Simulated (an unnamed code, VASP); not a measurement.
# Se (Selenium): VASP beside the unnamed code

Aim: how closely do two programs agree when they are given the same cell, functional and k mesh? The structure shown comes from an earlier run, which isn't shown and may have moved the atoms alone.

Calculated with the unnamed code; plane waves, with VASP 6.6.1 beside it; LDA.

### Step 1. Starting point

The structure is trigonal, space group P3_121 (No. 152). The conventional cell has a = 3.956 Å, b = 3.956 Å, c = 5.112 Å, α = 90.00°, β = 90.00°, γ = 120.00°. Se has 2 Se at 2.44 Å nearest.

### Step 2. The unnamed code: elastic constants, LDA, pair 1

The unnamed code runs on its default PAW (the set named soft_2) files.

Elastic constants are differences of stresses under small strains, so they test the stress and the mesh.

File input.yaml:

```yaml
crystal:
  lattice:
    - [3.9557111517, 0.0, 0.0]
    - [-1.9778555758, 3.4257463474, 0.0]
    - [0.0, 0.0, 5.1124517625]
  atoms:
    - { symbol: Se, position: [0.2547729313, 0.0, 0.3333333333] }
    - { symbol: Se, position: [0.0, 0.2547729313, 0.6666666667] }
    - { symbol: Se, position: [0.7452270687, 0.7452270687, 0.0] }
kpoints:
  mp_grid: { grid: [6, 6, 4] }
hamiltonian:
  xc: lda
scf:
  occupations: { method: gaussian, width: 0.02 }
output:
  forces: true
  stress: true
  eigenvalues: true
elastic:
  mode: relaxed_ion
  stencil: two_point
```

Command:

```console
$ dft run input.yaml --threads 4 --pin off --max-ram 8192MiB --backend cpu --events-out ev --progress --plain --runs-dir out
```

Numbers of over 12 decimals in the logs are rounded to 6 here.

The log of the run:

```text
Engine: dft, aarch64-unknown-linux-gnu
Pseudopotentials: kind: paw
Pseudopotential: Se, paw, valence charge 16, recommended cutoff 420 eV (normal), Se.paw
Functional definition: SPW92
  exchange = slater_x
  correlation = pw_c
Crystal: 3 atoms, lattice volume = 69.280 Å³
Basis set: ecut = 420 eV, 1385 PW (Γ)
Bands: 29, of which v1, the nominal top of the filled ones, is band 24 counted from 1 (23 counted from 0)
Symmetry: 6 space group operations
Space group: P3121 (ITA 152), of the structure as read, at distance tolerance 4.1e-5 Å
k-points: 24 of 144 (time reversal used)
Non-local potential: Se, projectors of the file, l = 0: 2, l = 1: 2, l = 2: 3, l = 3: 1
PAW form: soft (Blöchl's): semilocal exchange-correlation on the pseudo side does not see the compensation charge
PAW frozen core: Se, regenerated for the run's functional, and the local potential with it (the file was generated under x = pbe(κ = 0.804, μ = 0.219515), c = pbe(β = 0.066725))
PAW one-centre angular grid: Se, 590 points (default); XC on 64 Gauss nodes
Initial density: superposition of atomic densities (neutral atoms: chi_scale 0, normalization atom), corrected by the library's trained network
Initial wavefunctions: pseudopotential atomic-orbital guess
Functional: x = slater, c = lda
SCF iter   1: F=—  HF=-16149.775727 eV  |F-HF|=—  |Δ(HF+E_count)|=         —  Δρ=5.45e-3  dr2=9.63e-3  ethr=1.77e-3  ⟨swp⟩=6.3  Hψ=2962  notcnv=0
preconditioner: auto → Resta (q_TF=auto, 2.566 Å⁻¹)  ε∞=4.2  [insulator: Δε(μ)=0.298 eV  Ē_g=10.501 eV  σ=0.020 eV  W_gap=1.00  n_scr=22 (ndim 8)  ℏωp=18.9 eV  f_vac=0.031  D(μ)=0.00/eV (n_scr^D=0)  ε∞_Penn≈4.2]
SCF iter   2: F=—  HF=-16149.773274 eV  |F-HF|=—  |Δ(HF+E_count)|=   2.45e-3  Δρ=2.95e-3  dr2=3.14e-3  ethr=2.01e-5  ⟨swp⟩=2.0  Hψ=975  notcnv=0  defer=4
SCF iter   3: F=—  HF=-16149.772400 eV  |F-HF|=—  |Δ(HF+E_count)|=   8.73e-4  Δρ=2.21e-4  dr2=2.83e-5  ethr=6.54e-6  ⟨swp⟩=2.0  Hψ=984  notcnv=0  defer=4
SCF iter   4: F=—  HF=-16149.772400 eV  |F-HF|=—  |Δ(HF+E_count)|=   5.13e-7  Δρ=8.82e-5  dr2=4.65e-6  ethr=5.89e-8  ⟨swp⟩=2.0  Hψ=1224  notcnv=0  defer=4
SCF iter   5: F=—  HF=-16149.772400 eV  |F-HF|=—  |Δ(HF+E_count)|=   6.01e-7  Δρ=2.12e-5  dr2=3.68e-7  ethr=9.68e-9  ⟨swp⟩=2.0  Hψ=1236  notcnv=0  defer=4
SCF iter   6: F=—  HF=-16149.772400 eV  |F-HF|=—  |Δ(HF+E_count)|=   1.35e-7  Δρ=6.17e-6  dr2=3.33e-8  ethr=7.66e-10  ⟨swp⟩=2.0  Hψ=1248  notcnv=0  defer=4
SCF iter   7: F=—  HF=-16149.772400 eV  |F-HF|=—  |Δ(HF+E_count)|=   8.19e-9  Δρ=1.29e-6  dr2=1.54e-9  ethr=6.93e-11  ⟨swp⟩=2.8  Hψ=1298  notcnv=0  defer=4
SCF iter   8: F=—  HF=-16149.772400 eV  |F-HF|=—  |Δ(HF+E_count)|=  3.11e-10  Δρ=2.03e-7  dr2=3.45e-11  ethr=3.21e-12  ⟨swp⟩=2.0  Hψ=888  notcnv=0  defer=4
SCF iter   9: F=—  HF=-16149.772400 eV  |F-HF|=—  |Δ(HF+E_count)|=  3.64e-12  Δρ=3.86e-8  dr2=1.24e-12  ethr=7.18e-14 (applied; sched 1.00e-12)  ⟨swp⟩=2.0  Hψ=884  notcnv=0  defer=24
SCF iter  10: F=-16149.772400 eV  HF=-16149.772400 eV  |F-HF|=1.82e-12  |Δ(HF+E_count)|=  3.64e-12  Δρ=5.73e-9  dr2=2.69e-14  ethr=1.00e-12  ⟨swp⟩=7.5  Hψ=2939  notcnv=0
SCF 1 converged in 10 iterations: F = -16149.772400 eV  dr2 = 2.69e-14
  greatest PAW one-centre occupation: 1.000 electrons in one spin orbital (limit 2), on the Se atom at site 2 (counted from 0), in its partial waves of l = 2
relax step   1: F+E_penalty+E_count = -16149.77240022 eV  Δ(F+E_penalty+E_count) = +0.000e0 eV  max|allowed force component| = 2.428e-4 eV/Å  Δτ_max = 0.0000 Å  (10 SCF iters, accepted)
[...]
relax step   1: F+E_penalty+E_count = -16149.77233656 eV  Δ(F+E_penalty+E_count) = +0.000e0 eV  max|allowed force component| = 1.307e-2 eV/Å  Δτ_max = 0.0000 Å  (10 SCF iters, accepted)
[...]
relax step   2: F+E_penalty+E_count = -16149.77236039 eV  Δ(F+E_penalty+E_count) = -2.383e-5 eV  max|allowed force component| = 1.342e-4 eV/Å  Δτ_max = 0.0015 Å  (8 SCF iters, accepted)
[...]
relax step   3: F+E_penalty+E_count = -16149.77236039 eV  Δ(F+E_penalty+E_count) = -2.692e-9 eV  max|allowed force component| = 1.010e-6 eV/Å  Δτ_max = 0.0000 Å  (6 SCF iters, accepted)
iter 1 solved again at ethr=1.00e-12 eV; its pass at ethr=3.10e-3 eV (dr2=9.06e-15 eV) is discarded
SCF iter   1: F=—  HF=-16149.772360 eV  |F-HF|=—  |Δ(HF+E_count)|=         —  Δρ=3.09e-9  dr2=7.12e-15  ethr=1.00e-12  ⟨swp⟩=1.6  Hψ=5449  notcnv=0
SCF iter   2: F=-16149.772360 eV  HF=-16149.772360 eV  |F-HF|=0.00e0  |Δ(HF+E_count)|=  1.82e-12  Δρ=1.95e-9  dr2=3.09e-15  ethr=1.00e-12  ⟨swp⟩=4.9  Hψ=5457  notcnv=0
SCF 31 converged in 2 iterations: F = -16149.772360 eV  dr2 = 3.09e-15
SCF converged after 7 iterations
Free energy (F): -16149.772400 eV
Harris-Foulkes:  -16149.772400 eV  (|F-HF|=1.82e-12)
Internal energy: -16149.772400 eV  (E = F + TS)
E sigma→0 (E₀):  -16149.772400 eV
Fermi energy:    9.215555 eV
--- Per-component energies (eV) ---
  E_band       = -1141.896265
  E_kinetic    = 354.367178
  E_local      = -6996.535724  (includes V_loc(G=0)·N_el)
  E_nonlocal   = -1763.044277
  E_hartree    = 3461.009573
  E_xc         = -310.159097
  E_vxc        = -294.554942  (∫ρ·V_xc dr)
  E_paw        = -5483.031996  (= ΣΔE_a)
  E_vpaw       = 635.854139  (= ΣTr[D̂ρ^β])
  E_aug_tail   = -0.001784  (compensation charges beyond the density's cutoff)
  E_ewald      = -5419.028360
  E_core_change = 6.652087  (= ΣΔE_core)
  E_smearing   = -0.000000  (= −TS)
  E_closure    = 0.000000  (closes the sum)
  Σ components = -16149.772400   (vs F -16149.772400, Δ=0.00e0)
--- Forces (eV/Å), atoms counted from 1 ---
  atom   1  Se     0.00000006    -0.00000000     0.00000000
  atom   2  Se    -0.00000003     0.00000005    -0.00000000
  atom   3  Se    -0.00000003    -0.00000005     0.00000000
  max |Σ_I F_I| component: 3.47e-17 eV/Å
--- Stress (GPa, compression-positive) ---
       -0.021594       0.000000       0.000000
        0.000000      -0.021594       0.000000
        0.000000       0.000000      -0.009617
  P = ⅓ Tr σ = -0.0176 GPa (-0.176 kbar)
--- Band table (eV; the first three rows and the last of 24) ---
  k-point 0: bands = [... 20 lower, 5.6091, 7.0787, 7.0787, 8.3659, 10.3927, 10.3927, 11.0455, 15.2709, ... 1 higher]
  k-point 1: bands = [... 20 lower, 6.0279, 7.1752, 7.3463, 8.2052, 9.9876, 10.0598, 10.4295, 14.8561, ... 1 higher]
  k-point 2: bands = [... 20 lower, 5.8707, 7.5511, 7.7085, 7.7085, 9.7923, 9.7923, 9.8107, 14.3691, ... 1 higher]
  k-point 23: bands = [... 20 lower, 3.1489, 7.8259, 9.0613, 9.0613, 9.3689, 11.0366, 11.0366, 16.2178, ... 1 higher]
--- Elastic constants: 3 strain directions × 2 members + reference (group order 6) ---
  dense FFT box of the reference and of every strained cell: 27×27×36
  strains applied: 11, 33, 23; error gains: componentwise 1.00 (the most a stress slope's error grows in a printed constant), spectral 1.41 (1 for all six strains in a standard setting)
  reference relaxed by the batch: 3 steps; max|allowed force component| 2.43e-4 eV/Å at the deck's positions, 6.64e-9 at the last accepted step, 5.56e-8 by the solve of record
  largest displacement 2.6e-5 Å; the constants are those of the deck's cell at these positions:
  atoms:
    - { symbol: Se, position: [0.254780, 0, 0.333333] }
    - { symbol: Se, position: [0.0, 0.254780, 0.666667] }
    - { symbol: Se, position: [0.745220, 0.745220, 0] }
  C = ∂σ_k/∂η_j (tension-positive GPa; Voigt order 11 22 33 23 13 12):
        50.003     15.688     35.230     16.038      0.000     -0.000
        15.688     50.003     35.230    -16.038     -0.000      0.000
        35.244     35.244    116.821      0.000     -0.000      0.000
        16.038    -16.038      0.000     45.722      0.000     -0.000
         0.000     -0.000      0.000      0.000     45.722     16.038
        -0.000     -0.000     -0.000     -0.000     16.038     17.158
  reference stress σ⁰ (GPa):      0.022      0.022      0.010     -0.000     -0.000     -0.000
  C* (energy form; C + prestress term) asymmetry max|C*_kj − C*_jk| = 2.584e-3 GPa — a small one proves nothing (zero by symmetry where the batch's group is 432, −43m or m−3m); a large one is finite-difference/SCF noise where every solve meets its electron count
  moduli (Voigt/Reuss/Hill, GPa): K = 43.24/32.77/38.01   G = 30.43/17.33/23.88   E = 59.24   ν = 0.240
  mechanically stable: yes (min eigenvalue of sym C = 9.96 GPa)
  strain η (Voigt 11):  stress-route row diagonal C_11 = 50.00 GPa, energy-path curvature d²(F+E_count+ΔE)/dδ²/Ω₀ = 49.18 GPa
         δ    σ_11 (GPa)             F (eV)   n_scf  n_hpsi   n_pw
    -2.000e-3      -0.0797      -16149.7723798       2   11417   1386   relax 5 steps, max|allowed force component| 2.36e-5 eV/Å
     2.000e-3       0.1203      -16149.7723422       2   11491   1401   relax 3 steps, max|allowed force component| 1.81e-5 eV/Å
  strain η (Voigt 33):  stress-route row diagonal C_33 = 116.82 GPa, energy-path curvature d²(F+E_count+ΔE)/dδ²/Ω₀ = 115.98 GPa
         δ    σ_33 (GPa)             F (eV)   n_scf  n_hpsi   n_pw
    -2.000e-3      -0.2245      -16149.7723058       2    5781   1386   relax 3 steps, max|allowed force component| 5.30e-7 eV/Å
     2.000e-3       0.2428      -16149.7722983       2    5801   1386   relax 3 steps, max|allowed force component| 5.57e-7 eV/Å
  strain η (Voigt 23):  stress-route row diagonal C_44 = 45.72 GPa, energy-path curvature d²(F+E_count+ΔE)/dδ²/Ω₀ = 45.00 GPa
         δ    σ_23 (GPa)             F (eV)   n_scf  n_hpsi   n_pw
    -2.000e-3      -0.0910      -16149.7723609       2   11458   1387   relax 4 steps, max|allowed force component| 1.43e-6 eV/Å
     2.000e-3       0.0919      -16149.7723604       2   11378   1387   relax 3 steps, max|allowed force component| 1.01e-6 eV/Å
```

Wall time 37 s (4 threads of Arm Neoverse V2, shared host); peak memory 0.36 GiB.

(Continued in part 2 of 3.)

[Lines on the potential files, build, host, timing and source positions are cut from VASP's logs without a mark.]

[Logs are printed without paths, hosts, clocks, repeated set-up lines and the standing remarks that a program may print on its own settings, such as how far it seeks lower states.]

[Hosts, paths, dates, database ids (printed as entryN), source tags and the programs' standing remarks are cut or masked in the printed files.]

[VASP runs that did not converge can be left out without a line of their own.]
